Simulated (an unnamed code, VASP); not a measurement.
**Al8As8H2CO in two plane-wave programs**

One calculation is typed for both programs; each brings its own data sets and cutoff. How far apart do they land?

Main program and level: unnamed code; plane waves, with VASP 6.6.1 beside it; single point at PBE with D3(BJ).

## Step 1: The starting structure

The cell holds 20 atoms: 8 Al, 8 As, 1 C, 1 O and 2 H. Its edges and angles: a = 8.006 Å, b = 5.661 Å, c = 25.766 Å, α = 90.0°, β = 90.0°, γ = 90.0°. It derives from AlAs. CH2O (upright) over a top site of the (1 1 0) slab of AlAs, cut from the database cell (so at first; earlier steps may have moved the atoms). Vacuum lies along c.

## Step 2: VASP: single point, PBE with D3(BJ)

A single point gives forces, pressure and levels at one fixed geometry, so differences don't come from the geometry; what else differs is listed under the comparison.

Lines of VASP's logs that name or quote its potential files are left out.

Contents of INCAR:

```
SYSTEM = Al8As8H2CO
PREC = Normal
ENCUT = 400
EDIFF = 1E-05
NELM = 120
ISMEAR = 0
SIGMA = 0.05
LREAL = Auto
ALGO = Fast
GGA = PE
IVDW = 12
NBANDS = 58
LORBIT = 11
LWAVE = .FALSE.
LCHARG = .FALSE.
NCORE = 4
IDIPOL = 3
LDIPOL = .TRUE.
DIPOL = 0.5 0.5 0.465
ISYM = 0
```

Contents of POSCAR:

```
Al8As8H2CO
1.0
    8.0055801339      0.0000000000      0.0000000000
    0.0000000000      5.6608000000      0.0000000000
    0.0000000000      0.0000000000     25.7658851004
Al As C O H
8 8 1 1 2
Direct
    0.2500000000      0.5000000000      0.3031139800
    0.7500000000      0.5000000000      0.3031139800
    0.5000000000      0.0000000000      0.3807901400
    0.0000000000      0.0000000000      0.3807901400
    0.7526163080      0.4994340637      0.4630334174
    0.2473796856      0.4994421583      0.4630283756
    0.9999754034      0.9586580437      0.5318007010
    0.5000658172      0.9261369108      0.5214832881
    0.5000000000      0.2500000000      0.3031139800
    0.0000000000      0.2500000000      0.3031139800
    0.7500000000      0.7500000000      0.3807901400
    0.2500000000      0.7500000000      0.3807901400
    0.9999979834      0.2438303752      0.4605667193
    0.5000134188      0.2508154269      0.4599605047
    0.2498829396      0.7138902017      0.5464924257
    0.7501698096      0.7137288350      0.5465323680
    0.9999597861      0.0505660364      0.6417039875
    0.0001924982      0.1316451532      0.5966882215
    0.9995028153      0.8581359355      0.6490153317
    0.0002637401      0.1748690424      0.6747093552
```

Contents of KPOINTS:

```
Automatic mesh
0
Gamma
2 3 1
0 0 0
```

Potentials, in the order of the species: Al, As, C, O and H (PBE family, release 64).

On the command line:

```sh
$ mpirun -np 4 vasp_std
```

Numbers of over 12 decimals in the logs are rounded to 6 here.

Output:

```text
[banner, memory and clock lines left out]
running    4 mpi-ranks, on    1 nodes
 distrk:  each k-point on    4 cores,    1 groups
 distr:  one band on    4 cores,    1 groups

 POSCAR found type information on POSCAR AlAsC O H
 POSCAR found :  5 types and      20 ions
 LDA part: xc-table for (Slater+PW92), standard interpolation
 POSCAR, INCAR and KPOINTS ok, starting setup
 FFT: planning ... GRIDC
 FFT: planning ... GRID_SOFT
 FFT: planning ... GRID
 WAVECAR not read
 entering main loop
       N       E                     dE             d eps       ncg     rms          rms(c)
DAV:   1     0.410935328251E+03    0.41094E+03   -0.20708E+04   472   0.760E+02
DAV:   2    -0.241881584678E+02   -0.43512E+03   -0.41697E+03   646   0.165E+02
DAV:   3    -0.946401747803E+02   -0.70452E+02   -0.69660E+02   648   0.683E+01
DAV:   4    -0.973164402146E+02   -0.26763E+01   -0.26707E+01   600   0.156E+01
DAV:   5    -0.973895943800E+02   -0.73154E-01   -0.73141E-01   664   0.249E+00    0.126E+01
RMM:   6    -0.932364974515E+02    0.41531E+01   -0.59214E+00   509   0.579E+00    0.684E+00
RMM:   7    -0.923151761060E+02    0.92132E+00   -0.34530E+00   567   0.405E+00    0.280E+00
RMM:   8    -0.922264726326E+02    0.88703E-01   -0.42771E-01   606   0.187E+00    0.152E+00
RMM:   9    -0.922944660200E+02   -0.67993E-01   -0.24023E-01   592   0.115E+00    0.123E+00
RMM:  10    -0.922418028179E+02    0.52663E-01   -0.63004E-02   580   0.710E-01    0.808E-01
RMM:  11    -0.921983434179E+02    0.43459E-01   -0.32116E-02   600   0.459E-01    0.348E-01
RMM:  12    -0.922076351411E+02   -0.92917E-02   -0.20199E-02   609   0.328E-01    0.148E+00
RMM:  13    -0.922032981188E+02    0.43370E-02   -0.94497E-03   595   0.255E-01    0.423E-01
RMM:  14    -0.922085994200E+02   -0.53013E-02   -0.38685E-03   597   0.175E-01    0.441E-01
[...]
RMM:  20    -0.921993699201E+02   -0.15149E-03   -0.37012E-05   506   0.139E-02    0.564E-02
RMM:  21    -0.921994576255E+02   -0.87705E-04   -0.17075E-05   471   0.101E-02    0.188E-02
RMM:  22    -0.921995300205E+02   -0.72395E-04   -0.13820E-05   469   0.802E-03    0.619E-03
RMM:  23    -0.921995732403E+02   -0.43220E-04   -0.53483E-06   439   0.526E-03    0.738E-03
RMM:  24    -0.921996092558E+02   -0.36015E-04   -0.30797E-06   390   0.366E-03    0.491E-03
RMM:  25    -0.921996286407E+02   -0.19385E-04   -0.17442E-06   347   0.287E-03    0.168E-03
RMM:  26    -0.921996402243E+02   -0.11584E-04   -0.74093E-07   295   0.248E-03    0.296E-03
RMM:  27    -0.921996436498E+02   -0.34256E-05   -0.38807E-07   274   0.229E-03
   1 F= -.96002818E+02 E0= -.96000220E+02  d E =-.519629E-02
```

Hardware: 4 MPI ranks of Intel Xeon Platinum 8488C (Sapphire Rapids), shared host.

Parts of OUTCAR (step 2):

```text
ion  position               nearest neighbor table
   1  0.250  0.500  0.303-  12 2.45  10 2.45   9 2.45
   2  0.750  0.500  0.303-  11 2.45  10 2.45   9 2.45
   3  0.500  0.000  0.381-   9 2.45  11 2.45  12 2.45  14 2.49
   4  0.000  0.000  0.381-  10 2.45  11 2.45  12 2.45  13 2.48
   5  0.753  0.499  0.463-  13 2.45  14 2.47  16 2.47  11 2.55
   6  0.247  0.499  0.463-  13 2.45  14 2.47  15 2.47  12 2.55
   7  1.000  0.959  0.532-  18 1.94  13 2.44  15 2.46  16 2.46
   8  0.500  0.926  0.521-  15 2.42  16 2.42  14 2.43
   9  0.500  0.250  0.303-   3 2.45   2 2.45   1 2.45
  10  0.000  0.250  0.303-   4 2.45   2 2.45   1 2.45
  11  0.750  0.750  0.381-   2 2.45   3 2.45   4 2.45   5 2.55
  12  0.250  0.750  0.381-   1 2.45   3 2.45   4 2.45   6 2.55
  13  1.000  0.244  0.461-   7 2.44   5 2.45   6 2.45   4 2.48
  14  0.500  0.251  0.460-   8 2.43   5 2.47   6 2.47   3 2.49
  15  0.250  0.714  0.546-   8 2.42   7 2.46   6 2.47
  16  0.750  0.714  0.547-   8 2.42   7 2.46   5 2.47
  17  1.000  0.051  0.642-  20 1.10  19 1.11  18 1.25
  18  0.000  0.132  0.597-  17 1.25   7 1.94
  19  1.000  0.858  0.649-  17 1.11
  20  0.000  0.175  0.675-  17 1.10

 Found      4 irreducible k-points:

   k-points           NKPTS =      4   k-points in BZ     NKDIM =      4   number of bands    NBANDS=     58

   dimension x,y,z NGX =    40 NGY =   28 NGZ =  126
   dimension x,y,z NGXF=    80 NGYF=   56 NGZF=  252

   ENCUT  =  400.0 eV  29.40 Ry    5.42 a.u.  13.06  9.23 42.02*2*pi/ulx,y,z

   NELECT =      76.0000    total number of electrons

 k-points in reciprocal lattice and weights: Automatic mesh
   0.00000000  0.00000000  0.00000000       0.167
   0.50000000  0.00000000  0.00000000       0.167
   0.00000000  0.33333333  0.00000000       0.333
   0.50000000  0.33333333  0.00000000       0.333

 dipolmoment           0.000000      0.000000     -0.398729 electrons x Angstroem

 average (electrostatic) potential at core
       1 -82.0114       2 -82.0114       3 -81.5255       4 -81.5028       5 -81.6398
       6 -81.6396       7 -81.7812       8 -81.8300       9 -54.5505      10 -54.5314
      11 -55.0449      12 -55.0449      13 -54.9032      14 -54.9841      15 -54.7196
      16 -54.7193      17 -59.3556      18 -79.9376      19 -40.8593      20 -41.0133

 E-fermi :  -1.3684

 k-point     1 :       0.0000    0.0000    0.0000
  band No.  band energies     occupation
    ...
     34      -2.2362      2.00000
     35      -1.8033      2.00000
     36      -1.5435      2.00000
     37      -1.4852      1.99905
     38      -1.4564      1.98713
     39      -1.2772      0.00986
     40      -0.4098      0.00000
     41      -0.3867      0.00000
     42      -0.0808      0.00000
     43       0.5618      0.00000
    ...

 k-point     2 :       0.5000    0.0000    0.0000
  band No.  band energies     occupation
    ...
     34      -2.5937      2.00000
     35      -2.2638      2.00000
     36      -2.1852      2.00000
     37      -1.6015      2.00000
     38      -1.5921      2.00000
     39      -1.3219      0.18794
     40      -0.1473      0.00000
     41      -0.1086      0.00000
     42       0.6271      0.00000
     43       1.3639      0.00000
    ...

 k-point     3 :       0.0000    0.3333    0.0000
  band No.  band energies     occupation
    ...
     34      -2.1146      2.00000
     35      -2.0609      2.00000
     36      -1.9027      2.00000
     37      -1.5197      1.99998
     38      -1.4633      1.99272
     39      -1.2339      0.00014
     40      -0.3783      0.00000
     41      -0.2080      0.00000
     42       0.5158      0.00000
     43       1.0019      0.00000
    ...

 Edisp (eV)   -3.80317

  Total      -2.96945    -5.71380    -3.26107     0.00227     3.46374    -0.00215
  in kB      -4.07447    -7.84006    -4.47461     0.00311     4.75270    -0.00294
  external pressure =       -5.46 kB  Pullay stress =        0.00 kB

  energy-cutoff  :      400.00
  volume of cell :     1167.66
      direct lattice vectors                 reciprocal lattice vectors
     8.005580134  0.000000000  0.000000000     0.124912871  0.000000000  0.000000000
     0.000000000  5.660800000  0.000000000     0.000000000  0.176653477  0.000000000
     0.000000000  0.000000000 25.765885100     0.000000000  0.000000000  0.038811009

 POSITION                                       TOTAL-FORCE (eV/Angst)
 -----------------------------------------------------------------------------------
      2.00140      2.83040      7.81000        -0.012262     -1.049299      1.324425
      6.00419      2.83040      7.81000         0.012286     -1.049296      1.324469
      4.00279      0.00000      9.81139         0.000138      0.404436      0.205246
      0.00000      0.00000      9.81139        -0.000088      0.413298      0.258280
      6.02513      2.82720     11.93047        -0.005901      0.021597     -0.012860
      1.98042      2.82724     11.93034         0.007187      0.020158     -0.013694
      8.00538      5.42677     13.70232         0.000061     -0.016724     -0.110093
      4.00332      5.24268     13.43648         0.001458     -0.032712     -0.109834
      4.00279      1.41520      7.81000         0.000031      0.318429     -1.248796
      0.00000      1.41520      7.81000        -0.000063      0.323509     -1.248323
      6.00419      4.24560      9.81139        -0.002158      0.253595     -0.047866
      2.00140      4.24560      9.81139         0.002245      0.253642     -0.048707
      8.00556      1.38027     11.86691         0.000021      0.007189     -0.035333
      4.00290      1.41982     11.85129         0.001245     -0.003061     -0.009913
      2.00046      4.04119     14.08086        -0.008300      0.029391     -0.061423
      6.00554      4.04028     14.08189         0.004662      0.031023     -0.064259
      8.00526      0.28624     16.53407         0.000853     -0.011805      0.000842
      0.00154      0.74522     15.37420        -0.000469      0.061706      0.007357
      8.00160      4.85774     16.72245        -0.000540      0.040343     -0.052869
      0.00211      0.98990     17.38448        -0.000404     -0.015417     -0.056649
 -----------------------------------------------------------------------------------
    total drift:                               -0.000397     -0.020529     -0.011196

  FREE ENERGIE OF THE ION-ELECTRON SYSTEM (eV)
  ---------------------------------------------------
  free  energy   TOTEN  =       -96.0028179858 eV

  energy  without entropy=      -95.9976216924  energy(sigma->0) =      -96.00021984

 vacuum level on the upper side and lower side of the slab         1.698         3.298

 total charge
# of ion       s       p       d       tot
------------------------------------------
    1        0.442   0.308   0.000   0.750
    2        0.442   0.308   0.000   0.750
    3        0.407   0.362   0.000   0.769
    4        0.406   0.362   0.000   0.769
    5        0.403   0.354   0.000   0.757
    6        0.403   0.354   0.000   0.757
    7        0.402   0.353   0.000   0.754
    8        0.439   0.330   0.000   0.769
    9        1.219   1.585   0.019   2.822
   10        1.218   1.586   0.019   2.823
   11        1.203   1.645   0.025   2.873
   12        1.203   1.645   0.025   2.873
   13        1.194   1.676   0.025   2.896
   14        1.198   1.667   0.025   2.890
   15        1.231   1.576   0.022   2.828
   16        1.231   1.575   0.022   2.828
   17        0.881   1.677   0.000   2.558
   18        1.606   3.569   0.000   5.175
   19        0.634   0.043   0.000   0.677
   20        0.641   0.042   0.000   0.683
--------------------------------------------------
tot         16.802  21.017   0.181  38.001

[... 1 further part left out ...]
```

(Part 1 of 2 ends here.)

[Lines on the potential files, build, host, timing and source positions are cut from VASP's logs without a mark.]

[Logs are printed without paths, hosts, clocks, repeated set-up lines and the standing remarks that a program may print on its own settings, such as how far it seeks lower states.]

[Hosts, paths, dates, database ids (printed as entryN), source tags and the programs' standing remarks are cut or masked in the printed files.]
